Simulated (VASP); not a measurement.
# KLuS2 (R-3m) in VASP: further runs

KLuS2 is run at these levels: LDA; tasks: single point.

Program: VASP 6.6.1. These are calculated values, not measurements. Logs are shortened: lines on timing, memory, paths and dates and some standing lists are left out, and cuts for length are marked.

### 1 The cell of the first run

It takes space group R-3m (No. 166, trigonal). Conventional cell: a = 3.870 Å, b = 3.870 Å, c = 21.871 Å, α = 90.00°, β = 90.00°, γ = 120.00°. K (site symmetry -3m) has 6 S at 3.12 Å and 6 K at 3.87 Å within 4.1 Å. Within 3.5 Å of Lu (site symmetry -3m) lie 6 S at 2.67 Å. Within 3.5 Å of S (site symmetry 3m) lie 3 Lu at 2.67 Å and 3 K at 3.12 Å.

### 2 Single point, LDA (equal xx and yy strain of -2 %)

The input, INCAR:

```
PREC = Accurate ; ENCUT = 520
EDIFF = 1E-7 ; ISMEAR = -1
SIGMA = 0.01 ; LREAL = False
LASPH = True ; NELM = 100
ALGO = Normal ; ISIF = 2
LWAVE = False ; LCHARG = True
GGA = CA ; LELF = True
LVHAR = True ; NBANDS = 31
```

The input, KPOINTS:

```
regular mesh
0
Gamma
  7 7 7
```

The input, POSCAR:

```
KLuS2
1.0
    1.9350112053      1.1171792403      7.2903300000
   -1.9350112053      1.1171792403      7.2903300000
    0.0000000000     -2.2343584804      7.2903300000
K Lu S
1 1 2
Direct
    0.0000000000      0.0000000000      0.0000000000
    0.5000000000      0.5000000000      0.5000000000
    0.2336900000      0.2336900000      0.2336900000
    0.7663100000      0.7663100000      0.7663100000
```

Potentials or basis: VASP PAW PBE potentials, release 64 (K_sv, Lu, S).

Command:

```console
$ cat potpaw_PBE.64/K_sv/POTCAR potpaw_PBE.64/Lu/POTCAR potpaw_PBE.64/S/POTCAR > POTCAR
$ mpirun -np 1 vasp_std > vasp.out
```

OUTCAR:

```text
PREC = Accurate
   ENCUT = 520
   EDIFF = 1E-7
   ISMEAR = -1
   LREAL = False
   LASPH = True
   NELM = 100
   ISIF = 2
   GGA = CA

 ion  position               nearest neighbor table
   1  0.000  0.000  0.000-   4 3.12   3 3.12   4 3.12   4 3.12   3 3.12   3 3.12
   2  0.500  0.500  0.500-   3 2.67   4 2.67   3 2.67   3 2.67   4 2.67   4 2.67
   3  0.234  0.234  0.234-   2 2.67   2 2.67   2 2.67   1 3.12   1 3.12   1 3.12
   4  0.766  0.766  0.766-   2 2.67   2 2.67   2 2.67   1 3.12   1 3.12   1 3.12

  LATTYP: Found a trigonal (rhomboedric) cell.
 ALAT       =     7.6250422509
 COS(alpha) =     0.8712010107

  Lattice vectors:

 A1 = (   1.9350112053,   1.1171792403,   7.2903300000)
 A2 = (  -1.9350112053,   1.1171792403,   7.2903300000)
 A3 = (   0.0000000000,  -2.2343584804,   7.2903300000)

Analysis of symmetry for initial positions (statically):
=====================================================================
 Subroutine PRICEL returns:
 Original cell was already a primitive cell.

 Routine SETGRP: Setting up the symmetry group for a
 trigonal (rhombohedral) supercell.

 Subroutine GETGRP returns: Found 12 space group operations
 (whereof 12 operations were pure point group operations)
 out of a pool of 12 trial point group operations.

The static configuration has the point symmetry D_3d.

Analysis of symmetry for dynamics (positions and initial velocities):
=====================================================================
 Subroutine PRICEL returns:
 Original cell was already a primitive cell.

 Routine SETGRP: Setting up the symmetry group for a
 trigonal (rhombohedral) supercell.

 Subroutine GETGRP returns: Found 12 space group operations
 (whereof 12 operations were pure point group operations)
 out of a pool of 12 trial point group operations.

The dynamic configuration has the point symmetry D_3d.

 Subroutine INISYM returns: Found 12 space group operations
 (whereof 12 operations are pure point group operations),
 and found     1 'primitive' translations

----------------------------------------------------------------------------------------

                                     Primitive cell

  volume of cell :      94.5594

  direct lattice vectors                    reciprocal lattice vectors
     1.935011205  1.117179240  7.290330000     0.258396436  0.149185252  0.045722667
    -1.935011205  1.117179240  7.290330000    -0.258396436  0.149185252  0.045722667
     0.000000000 -2.234358480  7.290330000     0.000000000 -0.298370504  0.045722667

  length of vectors
     7.625042251  7.625042251  7.625042251     0.301853475  0.301853475  0.301853475

  position of ions in fractional coordinates (direct lattice)
     0.000000000  0.000000000  0.000000000
     0.500000000  0.500000000  0.500000000
     0.233690000  0.233690000  0.233690000
     0.766310000  0.766310000  0.766310000

  ion indices of the primitive-cell ions
   primitive index   ion index
                 1           1
                 2           2
                 3           3
                 4           4

----------------------------------------------------------------------------------------

 KPOINTS: regular mesh

Automatic generation of k-mesh.
 Grid dimensions read from file:
 generate k-points for:    7    7    7

 Generating k-lattice:

  Cartesian coordinates                     Fractional coordinates (reciprocal lattice)
     0.036913777  0.021312179  0.006531810     0.142857143  0.000000000 -0.000000000
    -0.036913777  0.021312179  0.006531810     0.000000000  0.142857143 -0.000000000
     0.000000000 -0.042624358  0.006531810     0.000000000  0.000000000  0.142857143

  Length of vectors
     0.043121925  0.043121925  0.043121925

  Shift w.r.t. Gamma in fractional coordinates (k-lattice)
     0.000000000  0.000000000  0.000000000

 Subroutine IBZKPT returns following result:
 ===========================================

 Found     44 irreducible k-points:

 Following reciprocal coordinates:
            Coordinates               Weight
  0.000000  0.000000  0.000000      1.000000
  0.142857 -0.000000  0.000000      6.000000
  0.285714  0.000000 -0.000000      6.000000
  0.428571  0.000000  0.000000      6.000000
  0.142857  0.142857  0.000000      6.000000
  0.285714  0.142857  0.000000     12.000000
[... 16 lines left out ...]
  0.285714  0.285714  0.142857      6.000000
  0.428571  0.285714  0.142857     12.000000
 [... further k-points ...]
   k-points           NKPTS =     44   k-points in BZ     NKDIM =     44   number of bands    NBANDS=     31
   number of dos      NEDOS =    301   number of ions     NIONS =      4
   total plane-waves  NPLWV = 216000
   dimension x,y,z NGX =    60 NGY =   60 NGZ =   60
   dimension x,y,z NGXF=   120 NGYF=  120 NGZF=  120
   ions per type =               1   1   2
   NGX,Y,Z   is equivalent  to a cutoff of  13.08, 13.08, 13.08 a.u.
   NGXF,Y,Z  is equivalent  to a cutoff of  26.16, 26.16, 26.16 a.u.
 SYSTEM =  unknown system
   PREC   = accura    normal or accurate (medium, high low for compatibility)
   ISTART =      0    job   : 0-new  1-cont  2-samecut
   ICHARG =      2    charge: 1-file 2-atom 10-const
   ISPIN  =      1    spin polarized calculation?
   LNONCOLLINEAR =      F non collinear calculations
   LSORBIT =      F    spin-orbit coupling
   LASPH  =      T    aspherical Exc in radial PAW
   ENCUT  =  520.0 eV  38.22 Ry    6.18 a.u.  14.18 14.18 14.18*2*pi/ulx,y,z
   NELM   =    100;   NELMIN=  2; NELMDL= -5     # of ELM steps
   EDIFF  = 0.1E-06   stopping-criterion for ELM
   LREAL  =      F    real-space projection
   EDIFFG = 0.1E-05   stopping-criterion for IOM
   NSW    =      0    number of steps for IOM
   IBRION =     -1    ionic relax: 0-MD 1-quasi-New 2-CG
   NFREE  =      0    steps in history (QN), initial steepest desc. (CG)
   ISIF   =      2    stress and relaxation
   ISYM   =      2    0-nonsym 1-usesym 2-fastsym
   POTIM  = 0.5000    time-step for ionic-motion
   TEBEG  =    0.0;   TEEND  =   0.0 temperature during run
   PSTRESS=    0.0 pullay stress
   NELECT =      46.0000    total number of electrons
   NUPDOWN=      -1.0000    fix difference up-down
   EMIN   =  10.00;   EMAX   =-10.00  energy-range for DOS
   EFERMI =   0.00;   METHOD = LEGACY
   ISMEAR =    -1;   SIGMA  =   0.01  broadening in eV -4-tet -1-fermi 0-gaus
   EFERMI_NEDOS =   21; number of points for ismear=-14 and -15
   IALGO  =     38    algorithm
   IMIX   =      4    mixing-type and parameters
     AMIX     =   0.40;   BMIX     =  1.00
     AMIX_MAG =   1.60;   BMIX_MAG =  1.00
  volume/ion in A,a.u.               =      23.64       159.53
  Fermi-wavevector in a.u.,A,eV,Ry     =   1.287535  2.433089 22.555023  1.657747
  Thomas-Fermi vector in A             =   2.419544
   LORBIT       =      0    0 simple, 1 ext, 2 COOP (PROOUT), +10 PAW based schemes
   GGA     = CA    functional components
   LHFCALC =     F    Hartree Fock is set to
   AEXX    =    0.0000 exact exchange contribution
   IVDW    =     0    specifies the selected vdW correction
   LEPSILON=     F    determine dielectric tensor
   LRPA    =     F    only Hartree local field effects (RPA)
 non-spin polarized calculation
  energy-cutoff  :      520.00
  volume of cell :       94.56
 maximum number of plane-waves:      2560
 NGX is ok and might be reduce to    60
   NGX = 29   NGY = 29   NGZ = 29

 number of electron      46.0000005 magnetization

 Free energy of the ion-electron system (eV)
  ---------------------------------------------------
  ext. energy  EPLUGINS =         0.00000000
  ---------------------------------------------------
  free energy    TOTEN  =       -23.48377983 eV

  energy without entropy =      -23.48377983  energy(sigma->0) =      -23.48377983

 E-fermi :   2.2134     XC(G=0):  -9.9329

 val. band max:        1.8652888564   @ k =   0.0000   0.0000   0.0000
 cond. band min:       3.8240268079   @ k =  -0.4286  -0.4286   0.1429
 fundamental gap:      1.9587379515
 Fermi energy:         2.2134169690

 k-point     1 :       0.0000    0.0000    0.0000
  band No.  band energies     occupation
      1     -52.8175      2.00000
      2     -26.9556      2.00000
      3     -23.7644      2.00000
      4     -23.6520      2.00000
      5     -23.6520      2.00000
      6     -10.9808      2.00000
[... 23 lines left out ...]
     30       7.4399      0.00000
     31       8.4721      0.00000

 k-point     2 :       0.1429   -0.0000    0.0000
  band No.  band energies     occupation
      1     -52.8166      2.00000
      2     -26.9483      2.00000
      3     -23.7575      2.00000
      4     -23.6847      2.00000
      5     -23.6591      2.00000
      6     -10.9356      2.00000
[... 23 lines left out ...]
     30       8.1460      0.00000
     31       8.8988      0.00000

 k-point     3 :       0.2857    0.0000   -0.0000
  band No.  band energies     occupation
      1     -52.8147      2.00000
      2     -26.9318      2.00000
      3     -23.7584      2.00000
      4     -23.7406      2.00000
      5     -23.6749      2.00000
      6     -10.9286      2.00000
[... 23 lines left out ...]
     30       8.0956      0.00000
     31       8.8980      0.00000

 k-point     4 :       0.4286    0.0000    0.0000
  band No.  band energies     occupation
      1     -52.8132      2.00000
      2     -26.9185      2.00000
      3     -23.8146      2.00000
      4     -23.7287      2.00000
      5     -23.6875      2.00000
      6     -11.0748      2.00000
[... 23 lines left out ...]
     30       8.8937      0.00000
     31       8.9522      0.00000

 k-point     5 :       0.1429    0.1429    0.0000
  band No.  band energies     occupation
      1     -52.8166      2.00000
      2     -26.9483      2.00000
      3     -23.7575      2.00000
      4     -23.6847      2.00000
      5     -23.6591      2.00000
      6     -10.9481      2.00000
[... 23 lines left out ...]
     30       7.9827      0.00000
     31       8.9171      0.00000
[... 542 lines left out ...]
     30       8.7265      0.00000
     31       9.1292      0.00000

 k-point    22 :      -0.1429    0.1429    0.1429
  band No.  band energies     occupation
      1     -52.8147      2.00000
      2     -26.9318      2.00000
      3     -23.7584      2.00000
      4     -23.7406      2.00000
      5     -23.6749      2.00000
      6     -10.9352      2.00000
[... 23 lines left out ...]
     30       8.3056      0.00000
     31       8.9753      0.00000

 k-point    23 :       0.2857    0.2857    0.1429
  band No.  band energies     occupation
      1     -52.8166      2.00000
      2     -26.9484      2.00000
      3     -23.7574      2.00000
      4     -23.6848      2.00000
      5     -23.6591      2.00000
      6     -10.9957      2.00000
[... 23 lines left out ...]
     30       8.0145      0.00000
     31       8.8341      0.00000

 k-point    24 :       0.4286    0.2857    0.1429
  band No.  band energies     occupation
      1     -52.8152      2.00000
      2     -26.9364      2.00000
      3     -23.7463      2.00000
      4     -23.7325      2.00000
      5     -23.6752      2.00000
      6     -10.8929      2.00000
[... 23 lines left out ...]
     30       8.3703      0.00000
     31       8.8993      0.00000

 [... further k-points ...]

------------------------ aborting loop because EDIFF is reached ----------------------------------------

  FORCE on cell =-STRESS in cart. coord.  units (eV):
  Direction    XX          YY          ZZ          XY          YZ          ZX
  --------------------------------------------------------------------------------------
  -------------------------------------------------------------------------------------
  Total       -0.4729710     -0.4729710     -1.3211298      0.0000000     -0.0000000     -0.0000000
  in kB       -8.0138343     -8.0138343    -22.3847001      0.0000000     -0.0000000     -0.0000000
  external PRESSURE =     -12.8041229 kB  Pullay stress =       0.0000000 kB

 VOLUME and BASIS-vectors are now :
 -----------------------------------------------------------------------------
  energy-cutoff  :      520.00
  volume of cell :       94.56
      direct lattice vectors                 reciprocal lattice vectors
     1.935011205  1.117179240  7.290330000     0.258396436  0.149185252  0.045722667
    -1.935011205  1.117179240  7.290330000    -0.258396436  0.149185252  0.045722667
     0.000000000 -2.234358480  7.290330000     0.000000000 -0.298370504  0.045722667

 POSITION                                       TOTAL-FORCE (eV/Angst)
 -----------------------------------------------------------------------------------
      0.00000      0.00000      0.00000         0.000000      0.000000      0.000000
      0.00000      0.00000     10.93549         0.000000      0.000000      0.000000
      0.00000      0.00000      5.11103         0.000000     -0.000000     -0.065007
      0.00000      0.00000     16.75996         0.000000      0.000000      0.065007
 -----------------------------------------------------------------------------------
    total drift:                                0.000000      0.000000     -0.000000

  FREE ENERGIE OF THE ION-ELECTRON SYSTEM (eV)
  ---------------------------------------------------
  free  energy   TOTEN  =       -23.4837798264 eV

  energy  without entropy=      -23.4837798264  energy(sigma->0) =      -23.48377983
```

It took 5.8 min on 1 thread of AMD EPYC 9R45 (Zen 5), shared host; peak memory 0.41 GiB.

What came out:

| Item | Value |
| --- | --- |
| Free energy | -23.4838 eV |
| Pressure | -1.3 GPa |
| Largest force | 0.065 eV/Å |
| Band gap on the k mesh | 1.96 eV (least direct gap 2.81 eV) |

Forces in eV/Å, atoms in the order of the input:
```
K    0.000  0.000  0.000
Lu   0.000  0.000  0.000
S    0.000  0.000 -0.065
S    0.000  0.000  0.065
```

Stress tensor (GPa, compression positive):
```
-0.80  0.00  0.00
 0.00 -0.80  0.00
 0.00  0.00 -2.24
```

Levels at points of the mesh, in eV from the valence-band top:
| k point | band 21 | band 22 | band 23 | band 24 | band 25 | band 26 |
| --- | --- | --- | --- | --- | --- | --- |
| (0.00, 0.00, 0.00) | -0.45 | 0.00 | 0.00 | 3.14 | 3.49 | 3.49 |

Caveat: the cell differs from its parent crystal (equal xx and yy strain of -2 %); the PAW data sets were made with another functional, which shifts forces and pressure a little; spin-orbit coupling is left out, which moves the levels of the heavy elements. A k mesh can miss the band edges.

[end of part 1 of 2]
